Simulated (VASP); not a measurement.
# TaBeB (P-6m2) in VASP: a series of runs

TaBeB is run at these levels: r2SCAN; tasks: single point.

All numbers are computed with VASP 6.6.1; they aren't measurements. Logs are shortened: lines on timing, memory, paths and dates and some standing lists are left out, and cuts for length are marked.

## (1) The cell of the first run

Symmetry: P-6m2, No. 187, hexagonal system. Conventional cell: a = 3.246 Å, b = 3.246 Å, c = 3.098 Å, α = 90.00°, β = 90.00°, γ = 120.00°. Ta (site symmetry -6m2) has 6 Be at 2.43 Å and 6 B at 2.43 Å and 8 Ta at 3.10 to 3.25 Å within 3.3 Å. Be (site symmetry -6m2) has 3 B at 1.87 Å and 6 Ta at 2.43 Å within 2.5 Å. Within 2.5 Å of B (site symmetry -6m2) lie 3 Be at 1.87 Å and 6 Ta at 2.43 Å.

## (2) Single point, r2SCAN (strain along c alone, the other axes held: -4.5 %)

The input, POSCAR:

```
TaBeB
1.0
    3.2464059104      0.0000000000      0.0000000000
   -1.6232029552      2.8114699894      0.0000000000
    0.0000000000      0.0000000000      3.0983278043
Ta Be B
1 1 1
Direct
    0.3333333333      0.6666666667      0.0000000000
    0.6666666667      0.3333333333      0.5000000000
    0.0000000000      0.0000000000      0.5000000000
```

The input, INCAR.step1:

```
SYSTEM = TaBeB
  ALGO = Normal
  EDIFF = 1E-4
  ENCUT = 520
  GGA = PE
  ISMEAR = 0
  LASPH = .TRUE.
  LCHARG = .FALSE.
  LREAL = .FALSE.
  LWAVE = .TRUE.
  NBANDS = 15
  NELM = 80
  PREC = Accurate
  SIGMA = 0.1
```

The input, INCAR.step2:

```
SYSTEM = TaBeB
  ALGO = Normal
  EDIFF = 1E-6
  ENCUT = 520
  ISIF = 2
  ISMEAR = 0
  ISTART = 1
  LASPH = .TRUE.
  LCHARG = .FALSE.
  LMIXTAU = .TRUE.
  LREAL = .FALSE.
  LWAVE = .FALSE.
  METAGGA = R2SCAN
  NBANDS = 15
  NELM = 80
  PREC = Accurate
  SIGMA = 0.1
```

The input, KPOINTS:

```
k-points
0
G
  15 15 14
  0 0 0
```

Potentials or basis: VASP PAW PBE potentials, release 64 (Ta_pv, Be, B).

On the command line:

```console
> cat potpaw_PBE.64/Ta_pv/POTCAR potpaw_PBE.64/Be/POTCAR potpaw_PBE.64/B/POTCAR > POTCAR
> cp INCAR.step1 INCAR
> mpirun -np 1 vasp_std > vasp.out
> cp INCAR.step2 INCAR
> mpirun -np 1 vasp_std > vasp.out
```

OUTCAR:

```text
SYSTEM = TaBeB
   EDIFF = 1E-6
   ENCUT = 520
   ISIF = 2
   ISMEAR = 0
   ISTART = 1
   LASPH = .TRUE.
   LREAL = .FALSE.
   METAGGA = R2SCAN
   NELM = 80
   PREC = Accurate

 ion  position               nearest neighbor table
   1  0.333  0.667  0.000-   2 2.43   2 2.43   3 2.43   3 2.43   2 2.43   2 2.43   3 2.43   3 2.43
                             3 2.43   3 2.43   2 2.43   2 2.43
   2  0.667  0.333  0.500-   3 1.87   3 1.87   3 1.87   1 2.43   1 2.43   1 2.43   1 2.43   1 2.43
                             1 2.43
   3  0.000  0.000  0.500-   2 1.87   2 1.87   2 1.87   1 2.43   1 2.43   1 2.43   1 2.43   1 2.43
                             1 2.43

  LATTYP: Found a hexagonal cell.
 ALAT       =     3.2464059104
 C/A-ratio  =     0.9543870637

  Lattice vectors:

 A1 = (   3.2464059104,   0.0000000000,   0.0000000000)
 A2 = (  -1.6232029552,   2.8114699894,   0.0000000000)
 A3 = (   0.0000000000,   0.0000000000,   3.0983278043)

Analysis of symmetry for initial positions (statically):
=====================================================================
 Subroutine PRICEL returns:
 Original cell was already a primitive cell.

 Routine SETGRP: Setting up the symmetry group for a
 hexagonal supercell.

 Subroutine GETGRP returns: Found 12 space group operations
 (whereof 12 operations were pure point group operations)
 out of a pool of 24 trial point group operations.

The static configuration has the point symmetry D_3h.

Analysis of symmetry for dynamics (positions and initial velocities):
=====================================================================
 Subroutine PRICEL returns:
 Original cell was already a primitive cell.

 Routine SETGRP: Setting up the symmetry group for a
 hexagonal supercell.

 Subroutine GETGRP returns: Found 12 space group operations
 (whereof 12 operations were pure point group operations)
 out of a pool of 24 trial point group operations.

The dynamic configuration has the point symmetry D_3h.

 Subroutine INISYM returns: Found 12 space group operations
 (whereof 12 operations are pure point group operations),
 and found     1 'primitive' translations

----------------------------------------------------------------------------------------

                                     Primitive cell

  volume of cell :      28.2790

  direct lattice vectors                    reciprocal lattice vectors
     3.246405910  0.000000000  0.000000000     0.308032953  0.177842908  0.000000000
    -1.623202955  2.811469989  0.000000000     0.000000000  0.355685817  0.000000000
     0.000000000  0.000000000  3.098327804     0.000000000  0.000000000  0.322754745

  length of vectors
     3.246405910  3.246405910  3.098327804     0.355685817  0.355685817  0.322754745

  position of ions in fractional coordinates (direct lattice)
     0.333333333  0.666666667  0.000000000
     0.666666667  0.333333333  0.500000000
     0.000000000  0.000000000  0.500000000

  ion indices of the primitive-cell ions
   primitive index   ion index
                 1           1
                 2           2
                 3           3

----------------------------------------------------------------------------------------

 KPOINTS: k-points

Automatic generation of k-mesh.
 Grid dimensions read from file:
 generate k-points for:   15   15   14

 Generating k-lattice:

  Cartesian coordinates                     Fractional coordinates (reciprocal lattice)
     0.020535530  0.011856194  0.000000000     0.066666667 -0.000000000  0.000000000
     0.000000000  0.023712388  0.000000000     0.000000000  0.066666667  0.000000000
     0.000000000  0.000000000  0.023053910     0.000000000  0.000000000  0.071428571

  Length of vectors
     0.023712388  0.023712388  0.023053910

  Shift w.r.t. Gamma in fractional coordinates (k-lattice)
     0.000000000  0.000000000  0.000000000

 Subroutine IBZKPT returns following result:
 ===========================================

 Found    216 irreducible k-points:

 Following reciprocal coordinates:
            Coordinates               Weight
  0.000000  0.000000  0.000000      1.000000
  0.066667  0.000000  0.000000      6.000000
  0.133333  0.000000  0.000000      6.000000
  0.200000  0.000000  0.000000      6.000000
  0.266667  0.000000  0.000000      6.000000
  0.333333  0.000000  0.000000      6.000000
[... 16 lines left out ...]
  0.333333  0.200000  0.000000     12.000000
  0.400000  0.200000  0.000000      6.000000
 [... further k-points ...]
   k-points           NKPTS =    216   k-points in BZ     NKDIM =    216   number of bands    NBANDS=     15
   number of dos      NEDOS =    301   number of ions     NIONS =      3
   total plane-waves  NPLWV =  13824
   dimension x,y,z NGX =    24 NGY =   24 NGZ =   24
   dimension x,y,z NGXF=    48 NGYF=   48 NGZF=   48
   ions per type =               1   1   1
   NGX,Y,Z   is equivalent  to a cutoff of  12.29, 12.29, 12.88 a.u.
   NGXF,Y,Z  is equivalent  to a cutoff of  24.58, 24.58, 25.76 a.u.
 SYSTEM =  TaBeB
   PREC   = accura    normal or accurate (medium, high low for compatibility)
   ISTART =      1    job   : 0-new  1-cont  2-samecut
   ICHARG =      0    charge: 1-file 2-atom 10-const
   ISPIN  =      1    spin polarized calculation?
   LNONCOLLINEAR =      F non collinear calculations
   LSORBIT =      F    spin-orbit coupling
   LASPH  =      T    aspherical Exc in radial PAW
   ENCUT  =  520.0 eV  38.22 Ry    6.18 a.u.   6.04  6.04  5.76*2*pi/ulx,y,z
   NELM   =     80;   NELMIN=  2; NELMDL=  0     # of ELM steps
   EDIFF  = 0.1E-05   stopping-criterion for ELM
   LREAL  =      F    real-space projection
   EDIFFG = 0.1E-04   stopping-criterion for IOM
   NSW    =      0    number of steps for IOM
   IBRION =     -1    ionic relax: 0-MD 1-quasi-New 2-CG
   NFREE  =      0    steps in history (QN), initial steepest desc. (CG)
   ISIF   =      2    stress and relaxation
   ISYM   =      2    0-nonsym 1-usesym 2-fastsym
   POTIM  = 0.5000    time-step for ionic-motion
   TEBEG  =    0.0;   TEEND  =   0.0 temperature during run
   PSTRESS=    0.0 pullay stress
   NELECT =      16.0000    total number of electrons
   NUPDOWN=      -1.0000    fix difference up-down
   EMIN   =  10.00;   EMAX   =-10.00  energy-range for DOS
   EFERMI =   0.00;   METHOD = LEGACY
   ISMEAR =     0;   SIGMA  =   0.10  broadening in eV -4-tet -1-fermi 0-gaus
   EFERMI_NEDOS =   21; number of points for ismear=-14 and -15
   IALGO  =     38    algorithm
   IMIX   =      4    mixing-type and parameters
     AMIX     =   0.40;   BMIX     =  1.00
     AMIX_MAG =   1.60;   BMIX_MAG =  1.00
  volume/ion in A,a.u.               =       9.43        63.61
  Fermi-wavevector in a.u.,A,eV,Ry     =   1.354026  2.558738 24.944730  1.833386
  Thomas-Fermi vector in A             =   2.481232
   LORBIT       =      0    0 simple, 1 ext, 2 COOP (PROOUT), +10 PAW based schemes
   METAGGA = R2SCAN    functional components
   LHFCALC =     F    Hartree Fock is set to
   AEXX    =    0.0000 exact exchange contribution
   IVDW    =     0    specifies the selected vdW correction
   LEPSILON=     F    determine dielectric tensor
   LRPA    =     F    only Hartree local field effects (RPA)
 non-spin polarized calculation
 Gauss-broadening in eV      SIGMA  =   0.10
  energy-cutoff  :      520.00
  volume of cell :       28.28
 maximum number of plane-waves:       786
   NGX = 13   NGY = 13   NGZ = 11

 number of electron      16.0000004 magnetization

 Free energy of the ion-electron system (eV)
  ---------------------------------------------------
  ext. energy  EPLUGINS =         0.00000000
  ---------------------------------------------------
  free energy    TOTEN  =       -62.30290068 eV

  energy without entropy =      -62.30144333  energy(sigma->0) =      -62.30217201

 E-fermi :   7.5106     XC(G=0): -13.8173

 val. band max:        7.5053108904   @ k =   0.0667   0.0667   0.3571
 cond. band min:       7.5135426941   @ k =   0.0000   0.0000   0.2857
 fundamental gap:      0.0082318037
 Fermi energy:         7.5105948293

 k-point     1 :       0.0000    0.0000    0.0000
  band No.  band energies     occupation
      1     -27.8487      2.00000
      2     -27.7962      2.00000
      3     -27.7962      2.00000
      4      -5.3529      2.00000
      5       4.3025      2.00000
      6       4.3025      2.00000
      7       4.4422      2.00000
      8       7.7073      0.00541
      9      10.6956      0.00000
     10      10.6956      0.00000
     11      13.0577      0.00000
     12      13.0577      0.00000
     13      13.5894      0.00000
     14      15.4724      0.00000
     15      15.4724      0.00000

 k-point     2 :       0.0667    0.0000    0.0000
  band No.  band energies     occupation
      1     -27.8460      2.00000
      2     -27.8152      2.00000
      3     -27.8007      2.00000
      4      -5.2576      2.00000
      5       4.1157      2.00000
      6       4.3611      2.00000
      7       4.4872      2.00000
      8       7.4444      1.65056
      9      10.6543      0.00000
     10      11.0415      0.00000
     11      12.5719      0.00000
     12      12.7243      0.00000
     13      13.8489      0.00000
     14      15.9748      0.00000
     15      15.9867      0.00000
[... 365 lines left out ...]
      3     -27.7844      2.00000
      4      -1.8154      2.00000
      5       0.6054      2.00000
      6       2.6021      2.00000
      7       5.4339      2.00000
      8       7.3436      1.98178
      9       8.0001      0.00000
     10       9.8726      0.00000
     11      11.4104      0.00000
     12      15.7209      0.00000
     13      17.4772      0.00000
     14      18.9652      0.00000
     15      19.2514      0.00000

 k-point    24 :       0.4000    0.2000    0.0000
  band No.  band energies     occupation
      1     -28.1711      2.00000
      2     -27.9919      2.00000
      3     -27.7822      2.00000
      4      -1.4893      2.00000
      5       0.3121      2.00000
      6       2.4894      2.00000
      7       5.4325      2.00000
      8       7.4700      1.43402
      9       7.8570      0.00000
     10      10.1914      0.00000
     11      11.0128      0.00000
     12      15.7420      0.00000
     13      17.8529      0.00000
     14      18.9405      0.00000
     15      19.2221      0.00000

 [... further k-points ...]

------------------------ aborting loop because EDIFF is reached ----------------------------------------

  FORCE on cell =-STRESS in cart. coord.  units (eV):
  Direction    XX          YY          ZZ          XY          YZ          ZX
  --------------------------------------------------------------------------------------
  -------------------------------------------------------------------------------------
  Total        1.3300493      1.3300493      4.6958386      0.0000000      0.0000000      0.0000000
  in kB       75.3554515     75.3554515    266.0480671      0.0000000      0.0000000      0.0000000
  external PRESSURE =     138.9196567 kB  Pullay stress =       0.0000000 kB

 VOLUME and BASIS-vectors are now :
 -----------------------------------------------------------------------------
  energy-cutoff  :      520.00
  volume of cell :       28.28
      direct lattice vectors                 reciprocal lattice vectors
     3.246405910  0.000000000  0.000000000     0.308032953  0.177842908  0.000000000
    -1.623202955  2.811469989  0.000000000     0.000000000  0.355685817  0.000000000
     0.000000000  0.000000000  3.098327804     0.000000000  0.000000000  0.322754745

 POSITION                                       TOTAL-FORCE (eV/Angst)
 -----------------------------------------------------------------------------------
     -0.00000      1.87431      0.00000        -0.000000      0.000000      0.000000
      1.62320      0.93716      1.54916        -0.000000      0.000000      0.000000
      0.00000      0.00000      1.54916         0.000000      0.000000      0.000000
 -----------------------------------------------------------------------------------
    total drift:                                0.000001     -0.000000     -0.000000

  FREE ENERGIE OF THE ION-ELECTRON SYSTEM (eV)
  ---------------------------------------------------
  free  energy   TOTEN  =       -62.3029006829 eV

  energy  without entropy=      -62.3014433313  energy(sigma->0) =      -62.30217201
```

Run time: 3 min. Hardware: 1 thread of Intel Xeon Platinum 8259CL at 2.50GHz (Skylake/Cascade Lake), shared host; peak memory 0.23 GiB.

What came out:

| Quantity | Value |
| --- | --- |
| Free energy | -62.3029 eV |
| Pressure | 13.9 GPa |
| Band gap on the k mesh | zero (bands 8 and 9 overlap by 1.18 eV) |

Stress tensor (GPa, compression positive):
```
 7.54  0.00  0.00
 0.00  7.54  0.00
 0.00  0.00 26.60
```

Caveat: the cell differs from its parent crystal (strain along c alone, the other axes held: -4.5 %); the cell stands under pressure; the PAW data sets were made with another functional, which shifts forces and pressure a little; spin-orbit coupling is left out, which moves the levels of the heavy elements.

## (3) Single point, r2SCAN (strain along c alone, the other axes held: -3.0 %)

Changes to POSCAR since step 2:

```diff
@@ -4,3 +4,3 @@
    -1.6232029552      2.8114699894      0.0000000000
-    0.0000000000      0.0000000000      3.0983278043
+    0.0000000000      0.0000000000      3.1469926389
 Ta Be B
```

The input, INCAR.step1:

```
PREC = Accurate
ENCUT = 520
ISMEAR = 0
SIGMA = 0.1
LREAL = F
LASPH = T
NELM = 100
NBANDS = 15
GGA = PE
ALGO = Normal
EDIFF = 1E-4
LWAVE = T
LCHARG = F
```

The input, INCAR.step2:

```
PREC = Accurate
ENCUT = 520
EDIFF = 1E-7
ISMEAR = 0
SIGMA = 0.1
LREAL = F
LASPH = T
NELM = 100
ALGO = Normal
ISIF = 2
LWAVE = F
LCHARG = F
METAGGA = R2SCAN
LMIXTAU = T
NBANDS = 15
ISTART = 1
```

The input, KPOINTS:

```
regular mesh
0
Gamma
  15 15 14
```

Potentials or basis: VASP PAW PBE potentials, release 64 (Ta_pv, Be, B).

On the command line:

```console
> cat potpaw_PBE.64/Ta_pv/POTCAR potpaw_PBE.64/Be/POTCAR potpaw_PBE.64/B/POTCAR > POTCAR
> cp INCAR.step1 INCAR
> mpirun -np 1 vasp_std > vasp.out
> cp INCAR.step2 INCAR
> mpirun -np 1 vasp_std > vasp.out
```

OUTCAR:

```text
PREC = Accurate
   ENCUT = 520
   EDIFF = 1E-7
   ISMEAR = 0
   LREAL = F
   LASPH = T
   NELM = 100
   ISIF = 2
   METAGGA = R2SCAN
   ISTART = 1

 ion  position               nearest neighbor table
   1  0.333  0.667  0.000-   2 2.45   2 2.45   3 2.45   3 2.45   2 2.45   2 2.45   3 2.45   3 2.45
                             3 2.45   3 2.45   2 2.45   2 2.45
   2  0.667  0.333  0.500-   3 1.87   3 1.87   3 1.87   1 2.45   1 2.45   1 2.45   1 2.45   1 2.45
                             1 2.45
   3  0.000  0.000  0.500-   2 1.87   2 1.87   2 1.87   1 2.45   1 2.45   1 2.45   1 2.45   1 2.45
[... 632 lines left out ...]
  Direction    XX          YY          ZZ          XY          YZ          ZX
  --------------------------------------------------------------------------------------
  -------------------------------------------------------------------------------------
  Total        0.8888926      0.8888926      3.1180276      0.0000000     -0.0000000      0.0000000
  in kB       49.5824403     49.5824403    173.9236066      0.0000000     -0.0000000      0.0000000
  external PRESSURE =      91.0294957 kB  Pullay stress =       0.0000000 kB

 VOLUME and BASIS-vectors are now :
 -----------------------------------------------------------------------------
  energy-cutoff  :      520.00
  volume of cell :       28.72
      direct lattice vectors                 reciprocal lattice vectors
     3.246405910  0.000000000  0.000000000     0.308032953  0.177842908  0.000000000
    -1.623202955  2.811469989  0.000000000     0.000000000  0.355685817  0.000000000
     0.000000000  0.000000000  3.146992639     0.000000000  0.000000000  0.317763692

 POSITION                                       TOTAL-FORCE (eV/Angst)
 -----------------------------------------------------------------------------------
     -0.00000      1.87431      0.00000         0.000000     -0.000000      0.000000
      1.62320      0.93716      1.57350        -0.000000      0.000000      0.000000
      0.00000      0.00000      1.57350        -0.000000      0.000000      0.000000
 -----------------------------------------------------------------------------------
    total drift:                                0.000000     -0.000000     -0.000000

  FREE ENERGIE OF THE ION-ELECTRON SYSTEM (eV)
  ---------------------------------------------------
  free  energy   TOTEN  =       -62.3640039476 eV

  energy  without entropy=      -62.3626081747  energy(sigma->0) =      -62.36330606
```

OUTCAR.step1:

```text
PREC = Accurate
   ENCUT = 520
   ISMEAR = 0
   LREAL = F
[... 661 lines left out ...]
     -0.00000      1.87431      0.00000         0.000000      0.000000      0.000000
      1.62320      0.93716      1.57350        -0.000000     -0.000000      0.000000
      0.00000      0.00000      1.57350        -0.000000      0.000000      0.000000
 -----------------------------------------------------------------------------------
    total drift:                                0.000000     -0.000000     -0.000000

  FREE ENERGIE OF THE ION-ELECTRON SYSTEM (eV)
  ---------------------------------------------------
  free  energy   TOTEN  =       -24.2539727719 eV

  energy  without entropy=      -24.2525751433  energy(sigma->0) =      -24.25327396
```

Wall time 4 min (1 thread of Intel Xeon Platinum 8259CL at 2.50GHz (Skylake/Cascade Lake), shared host); peak memory 0.23 GiB.

Results:

| Property | Result |
| --- | --- |
| Free energy | -62.3640 eV |
| Pressure | 9.1 GPa |
| Band gap on the k mesh | zero (bands 8 and 9 overlap by 1.13 eV) |

Stress tensor (GPa, compression positive):
```
 4.96  0.00  0.00
 0.00  4.96  0.00
 0.00  0.00 17.39
```

Levels at points of the mesh, in eV from the Fermi level:
| k point | band 5 | band 6 | band 7 | band 8 | band 9 | band 10 | band 11 | band 12 |
| --- | --- | --- | --- | --- | --- | --- | --- | --- |
| (0.00, 0.00, 0.00) | -3.06 | -3.06 | -3.05 | -0.04 | 3.06 | 3.06 | 5.46 | 5.46 |
| (0.00, 0.00, 0.50) | -8.28 | -1.19 | -1.19 | 0.12 | 0.12 | 1.09 | 1.09 | 4.20 |

Caveat: the cell differs from its parent crystal (strain along c alone, the other axes held: -3.0 %); the cell stands under pressure; the PAW data sets were made with another functional, which shifts forces and pressure a little; spin-orbit coupling is left out, which moves the levels of the heavy elements.

[end of part 1 of 2]
